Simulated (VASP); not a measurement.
# TaTlO3 (P4mm) in VASP: single point with PBEsol

Aim: the single point of TaTlO3 with PBEsol.

All numbers are computed with VASP 6.6.1; they aren't measurements. Logs are shortened: lines on timing, memory, paths and dates and some standing lists are left out, and cuts for length are marked.

### 1 The cell of the first run

The structure is tetragonal, space group P4mm (No. 99). The conventional cell has a = 4.083 Å, b = 4.083 Å, c = 4.083 Å, α = 90.00°, β = 90.00°, γ = 90.00°. Ta (site symmetry 4mm) has 6 O at 2.04 Å within 2.7 Å. Tl (site symmetry 4mm) has 12 O at 2.87 to 2.90 Å and 8 Ta at 3.52 to 3.55 Å within 3.8 Å. Within 2.7 Å of O (site symmetry 2mm) lie 2 Ta at 2.04 Å. Within 2.7 Å of O (site symmetry 4mm) lie 2 Ta at 2.04 Å.

### 2 Single point, PBEsol (all Tl atoms moved +0.025 Å, as atom 2 along Cartesian [1 0 0])

Input file INCAR:

```
ALGO = Normal
EDIFF = 1E-6
ENCUT = 520
GGA = PS
ISIF = 2
ISMEAR = 0
LASPH = T
LCHARG = F
LREAL = F
LWAVE = F
NBANDS = 29
NELM = 60
PREC = Accurate
SIGMA = 0.05
```

Input file KPOINTS:

```
k-points
0
Gamma
  8 8 8
```

Input file POSCAR:

```
TaTlO3
1.0
    4.0828480000      0.0000000000      0.0000000000
    0.0000000000      4.0828480000      0.0000000000
    0.0000000000      0.0000000000      4.0828480000
Ta Tl O
1 1 3
Direct
    0.5000000000      0.5000000000      0.5000000000
    0.0061231768      0.0000000000      0.0000000000
    0.5000000000      0.5000000000      0.0000000000
    0.5000000000      0.0000000000      0.5000000000
    0.0000000000      0.5000000000      0.5000000000
```

Potentials or basis: VASP PAW PBE potentials, release 64 (Ta_pv, Tl_d, O).

Run with:

```bash
$ cat potpaw_PBE.64/Ta_pv/POTCAR potpaw_PBE.64/Tl_d/POTCAR potpaw_PBE.64/O/POTCAR > POTCAR
$ mpirun -np 1 vasp_std > vasp.out
```

OUTCAR:

```text
EDIFF = 1E-6
   ENCUT = 520
   GGA = PS
   ISIF = 2
   ISMEAR = 0
   LASPH = T
   LREAL = F
   NELM = 60
   PREC = Accurate

 ion  position               nearest neighbor table
   1  0.500  0.500  0.500-   3 2.04   4 2.04   5 2.04   3 2.04   4 2.04   5 2.04   2 3.52   2 3.52
                             2 3.52   2 3.52   2 3.55   2 3.55   2 3.55   2 3.55
   2  0.006  0.000  0.000-   3 2.87   4 2.87   4 2.87   3 2.87   5 2.89   5 2.89   5 2.89   5 2.89
                             3 2.90   4 2.90   4 2.90   3 2.90   1 3.52   1 3.52   1 3.52   1 3.52
   3  0.500  0.500  0.000-   1 2.04   1 2.04   2 2.87   2 2.87   2 2.90   2 2.90
   4  0.500  0.000  0.500-   1 2.04   1 2.04   2 2.87   2 2.87   2 2.90   2 2.90
   5  0.000  0.500  0.500-   1 2.04   1 2.04   2 2.89   2 2.89   2 2.89   2 2.89

  LATTYP: Found a simple cubic cell.
 ALAT       =     4.0828480000

  Lattice vectors:

 A1 = (   4.0828480000,   0.0000000000,   0.0000000000)
 A2 = (   0.0000000000,   4.0828480000,   0.0000000000)
 A3 = (   0.0000000000,   0.0000000000,   4.0828480000)

Analysis of symmetry for initial positions (statically):
=====================================================================
 Subroutine PRICEL returns:
 Original cell was already a primitive cell.

 Routine SETGRP: Setting up the symmetry group for a
 simple cubic supercell.

 Subroutine GETGRP returns: Found  8 space group operations
 (whereof  8 operations were pure point group operations)
 out of a pool of 48 trial point group operations.

The static configuration has the point symmetry C_4v.

Analysis of symmetry for dynamics (positions and initial velocities):
=====================================================================
 Subroutine PRICEL returns:
 Original cell was already a primitive cell.

 Routine SETGRP: Setting up the symmetry group for a
 simple cubic supercell.

 Subroutine GETGRP returns: Found  8 space group operations
 (whereof  8 operations were pure point group operations)
 out of a pool of 48 trial point group operations.

The dynamic configuration has the point symmetry C_4v.

 Subroutine INISYM returns: Found  8 space group operations
 (whereof  8 operations are pure point group operations),
 and found     1 'primitive' translations

----------------------------------------------------------------------------------------

                                     Primitive cell

  volume of cell :      68.0596

  direct lattice vectors                    reciprocal lattice vectors
     4.082848000  0.000000000  0.000000000     0.244927071  0.000000000  0.000000000
     0.000000000  4.082848000  0.000000000     0.000000000  0.244927071  0.000000000
     0.000000000  0.000000000  4.082848000     0.000000000  0.000000000  0.244927071

  length of vectors
     4.082848000  4.082848000  4.082848000     0.244927071  0.244927071  0.244927071

  position of ions in fractional coordinates (direct lattice)
     0.500000000  0.500000000  0.500000000
     0.006123177  0.000000000  0.000000000
     0.500000000  0.500000000  0.000000000
     0.500000000  0.000000000  0.500000000
     0.000000000  0.500000000  0.500000000

  ion indices of the primitive-cell ions
   primitive index   ion index
                 1           1
                 2           2
                 3           3
                 4           4
                 5           5

----------------------------------------------------------------------------------------

 KPOINTS: k-points

Automatic generation of k-mesh.
 Grid dimensions read from file:
 generate k-points for:    8    8    8

 Generating k-lattice:

  Cartesian coordinates                     Fractional coordinates (reciprocal lattice)
     0.030615884  0.000000000  0.000000000     0.125000000  0.000000000  0.000000000
     0.000000000  0.030615884  0.000000000     0.000000000  0.125000000  0.000000000
     0.000000000  0.000000000  0.030615884     0.000000000  0.000000000  0.125000000

  Length of vectors
     0.030615884  0.030615884  0.030615884

  Shift w.r.t. Gamma in fractional coordinates (k-lattice)
     0.000000000  0.000000000  0.000000000

 Subroutine IBZKPT returns following result:
 ===========================================

 Found     75 irreducible k-points:

 Following reciprocal coordinates:
            Coordinates               Weight
  0.000000  0.000000  0.000000      1.000000
  0.125000  0.000000  0.000000      2.000000
  0.000000  0.125000  0.000000      4.000000
  0.250000  0.000000  0.000000      2.000000
  0.000000  0.250000  0.000000      4.000000
  0.375000  0.000000  0.000000      2.000000
[... 16 lines left out ...]
  0.375000  0.250000  0.000000      8.000000
  0.000000  0.375000  0.250000      8.000000
 [... further k-points ...]
   k-points           NKPTS =     75   k-points in BZ     NKDIM =     75   number of bands    NBANDS=     29
   number of dos      NEDOS =    301   number of ions     NIONS =      5
   total plane-waves  NPLWV =  27000
   dimension x,y,z NGX =    30 NGY =   30 NGZ =   30
   dimension x,y,z NGXF=    60 NGYF=   60 NGZF=   60
   ions per type =               1   1   3
   NGX,Y,Z   is equivalent  to a cutoff of  12.22, 12.22, 12.22 a.u.
   NGXF,Y,Z  is equivalent  to a cutoff of  24.43, 24.43, 24.43 a.u.
 SYSTEM =  unknown system
   PREC   = accura    normal or accurate (medium, high low for compatibility)
   ISTART =      0    job   : 0-new  1-cont  2-samecut
   ICHARG =      2    charge: 1-file 2-atom 10-const
   ISPIN  =      1    spin polarized calculation?
   LNONCOLLINEAR =      F non collinear calculations
   LSORBIT =      F    spin-orbit coupling
   LASPH  =      T    aspherical Exc in radial PAW
   ENCUT  =  520.0 eV  38.22 Ry    6.18 a.u.   7.59  7.59  7.59*2*pi/ulx,y,z
   NELM   =     60;   NELMIN=  2; NELMDL= -5     # of ELM steps
   EDIFF  = 0.1E-05   stopping-criterion for ELM
   LREAL  =      F    real-space projection
   EDIFFG = 0.1E-04   stopping-criterion for IOM
   NSW    =      0    number of steps for IOM
   IBRION =     -1    ionic relax: 0-MD 1-quasi-New 2-CG
   NFREE  =      0    steps in history (QN), initial steepest desc. (CG)
   ISIF   =      2    stress and relaxation
   ISYM   =      2    0-nonsym 1-usesym 2-fastsym
   POTIM  = 0.5000    time-step for ionic-motion
   TEBEG  =    0.0;   TEEND  =   0.0 temperature during run
   PSTRESS=    0.0 pullay stress
   NELECT =      42.0000    total number of electrons
   NUPDOWN=      -1.0000    fix difference up-down
   EMIN   =  10.00;   EMAX   =-10.00  energy-range for DOS
   EFERMI =   0.00;   METHOD = LEGACY
   ISMEAR =     0;   SIGMA  =   0.05  broadening in eV -4-tet -1-fermi 0-gaus
   EFERMI_NEDOS =   21; number of points for ismear=-14 and -15
   IALGO  =     38    algorithm
   IMIX   =      4    mixing-type and parameters
     AMIX     =   0.40;   BMIX     =  1.00
     AMIX_MAG =   1.60;   BMIX_MAG =  1.00
  volume/ion in A,a.u.               =      13.61        91.86
  Fermi-wavevector in a.u.,A,eV,Ry     =   1.393782  2.633865 26.431046  1.942627
  Thomas-Fermi vector in A             =   2.517394
   LORBIT       =      0    0 simple, 1 ext, 2 COOP (PROOUT), +10 PAW based schemes
   GGA     = PS    functional components
   LHFCALC =     F    Hartree Fock is set to
   AEXX    =    0.0000 exact exchange contribution
   IVDW    =     0    specifies the selected vdW correction
   LEPSILON=     F    determine dielectric tensor
   LRPA    =     F    only Hartree local field effects (RPA)
 non-spin polarized calculation
 Gauss-broadening in eV      SIGMA  =   0.05
  energy-cutoff  :      520.00
  volume of cell :       68.06
 maximum number of plane-waves:      1856
   NGX = 15   NGY = 15   NGZ = 15

 number of electron      41.9999982 magnetization

 Free energy of the ion-electron system (eV)
  ---------------------------------------------------
  ext. energy  EPLUGINS =         0.00000000
  ---------------------------------------------------
  free energy    TOTEN  =       -41.82455417 eV

  energy without entropy =      -41.82455417  energy(sigma->0) =      -41.82455417

 E-fermi :   5.0869     XC(G=0): -11.5152

 val. band max:        4.7668191703   @ k =   0.0000   0.5000   0.0000
 cond. band min:       5.4256381358   @ k =   0.5000   0.0000   0.0000
 fundamental gap:      0.6588189655
 Fermi energy:         5.0868957140

 k-point     1 :       0.0000    0.0000    0.0000
  band No.  band energies     occupation
      1     -30.9722      2.00000
      2     -30.9722      2.00000
      3     -30.9721      2.00000
      4     -14.0492      2.00000
      5     -13.1980      2.00000
      6     -13.1973      2.00000
[... 21 lines left out ...]
     28      12.7176      0.00000
     29      12.7176      0.00000

 k-point     2 :       0.1250    0.0000    0.0000
  band No.  band energies     occupation
      1     -30.9815      2.00000
      2     -30.9719      2.00000
      3     -30.9719      2.00000
      4     -13.9837      2.00000
      5     -13.1933      2.00000
      6     -13.1323      2.00000
[... 21 lines left out ...]
     28      12.6289      0.00000
     29      12.6289      0.00000

 k-point     3 :       0.0000    0.1250    0.0000
  band No.  band energies     occupation
      1     -30.9817      2.00000
      2     -30.9719      2.00000
      3     -30.9717      2.00000
      4     -13.9836      2.00000
      5     -13.1928      2.00000
      6     -13.1329      2.00000
[... 21 lines left out ...]
     28      12.6260      0.00000
     29      12.6289      0.00000

 k-point     4 :       0.2500    0.0000    0.0000
  band No.  band energies     occupation
      1     -31.0042      2.00000
      2     -30.9711      2.00000
      3     -30.9711      2.00000
      4     -13.8488      2.00000
      5     -13.1818      2.00000
      6     -12.9353      2.00000
[... 597 lines left out ...]
     28      11.8566      0.00000
     29      12.2969      0.00000

 k-point    23 :       0.3750    0.2500    0.0000
  band No.  band energies     occupation
      1     -31.0254      2.00000
      2     -31.0022      2.00000
      3     -30.9690      2.00000
      4     -13.5462      2.00000
      5     -12.9290      2.00000
      6     -12.6463      2.00000
[... 21 lines left out ...]
     28      11.5006      0.00000
     29      13.0644      0.00000

 k-point    24 :       0.0000    0.3750    0.2500
  band No.  band energies     occupation
      1     -31.0255      2.00000
      2     -31.0022      2.00000
      3     -30.9689      2.00000
      4     -13.5453      2.00000
      5     -12.9288      2.00000
      6     -12.6473      2.00000
[... 21 lines left out ...]
     28      11.5012      0.00000
     29      13.0643      0.00000

 [... further k-points ...]

------------------------ aborting loop because EDIFF is reached ----------------------------------------

  FORCE on cell =-STRESS in cart. coord.  units (eV):
  Direction    XX          YY          ZZ          XY          YZ          ZX
  --------------------------------------------------------------------------------------
  -------------------------------------------------------------------------------------
  Total       -2.7854912     -2.7804794     -2.7804794      0.0000000      0.0000000      0.0000000
  in kB      -65.5726497    -65.4546694    -65.4546694      0.0000000      0.0000000      0.0000000
  external PRESSURE =     -65.4939962 kB  Pullay stress =       0.0000000 kB

 VOLUME and BASIS-vectors are now :
 -----------------------------------------------------------------------------
  energy-cutoff  :      520.00
  volume of cell :       68.06
      direct lattice vectors                 reciprocal lattice vectors
     4.082848000  0.000000000  0.000000000     0.244927071  0.000000000  0.000000000
     0.000000000  4.082848000  0.000000000     0.000000000  0.244927071  0.000000000
     0.000000000  0.000000000  4.082848000     0.000000000  0.000000000  0.244927071

 POSITION                                       TOTAL-FORCE (eV/Angst)
 -----------------------------------------------------------------------------------
      2.04142      2.04142      2.04142         0.056290     -0.000000      0.000000
      0.02500      0.00000      0.00000        -0.084634      0.000000     -0.000000
      2.04142      2.04142      0.00000         0.007817     -0.000000      0.000000
      2.04142      0.00000      2.04142         0.007817     -0.000000      0.000000
      0.00000      2.04142      2.04142         0.012710     -0.000000      0.000000
 -----------------------------------------------------------------------------------
    total drift:                                0.000208      0.000000      0.000001

  FREE ENERGIE OF THE ION-ELECTRON SYSTEM (eV)
  ---------------------------------------------------
  free  energy   TOTEN  =       -41.8245541664 eV

  energy  without entropy=      -41.8245541664  energy(sigma->0) =      -41.82455417
```

Wall time 86 s (1 thread of AMD EPYC 7R13 (Zen 3), shared host); peak memory 0.24 GiB.

What came out:

- Free energy: -41.8246 eV
- Pressure: -6.5 GPa
- Largest force: 0.085 eV/Å
- Band gap on the k mesh: 0.66 eV, indirect (the least direct gap lies 0.5 meV higher)

Forces in eV/Å, atoms in the order of the input:
```
Ta   0.056  0.000  0.000
Tl  -0.085  0.000  0.000
O    0.008  0.000  0.000
O    0.008  0.000  0.000
O    0.013  0.000  0.000
```

Caveat: the cell differs from its parent crystal (all Tl atoms moved +0.025 Å, as atom 2 along Cartesian [1 0 0]); the PAW data sets were made with another functional, which shifts forces and pressure a little; spin-orbit coupling is left out, which moves the levels of the heavy elements.
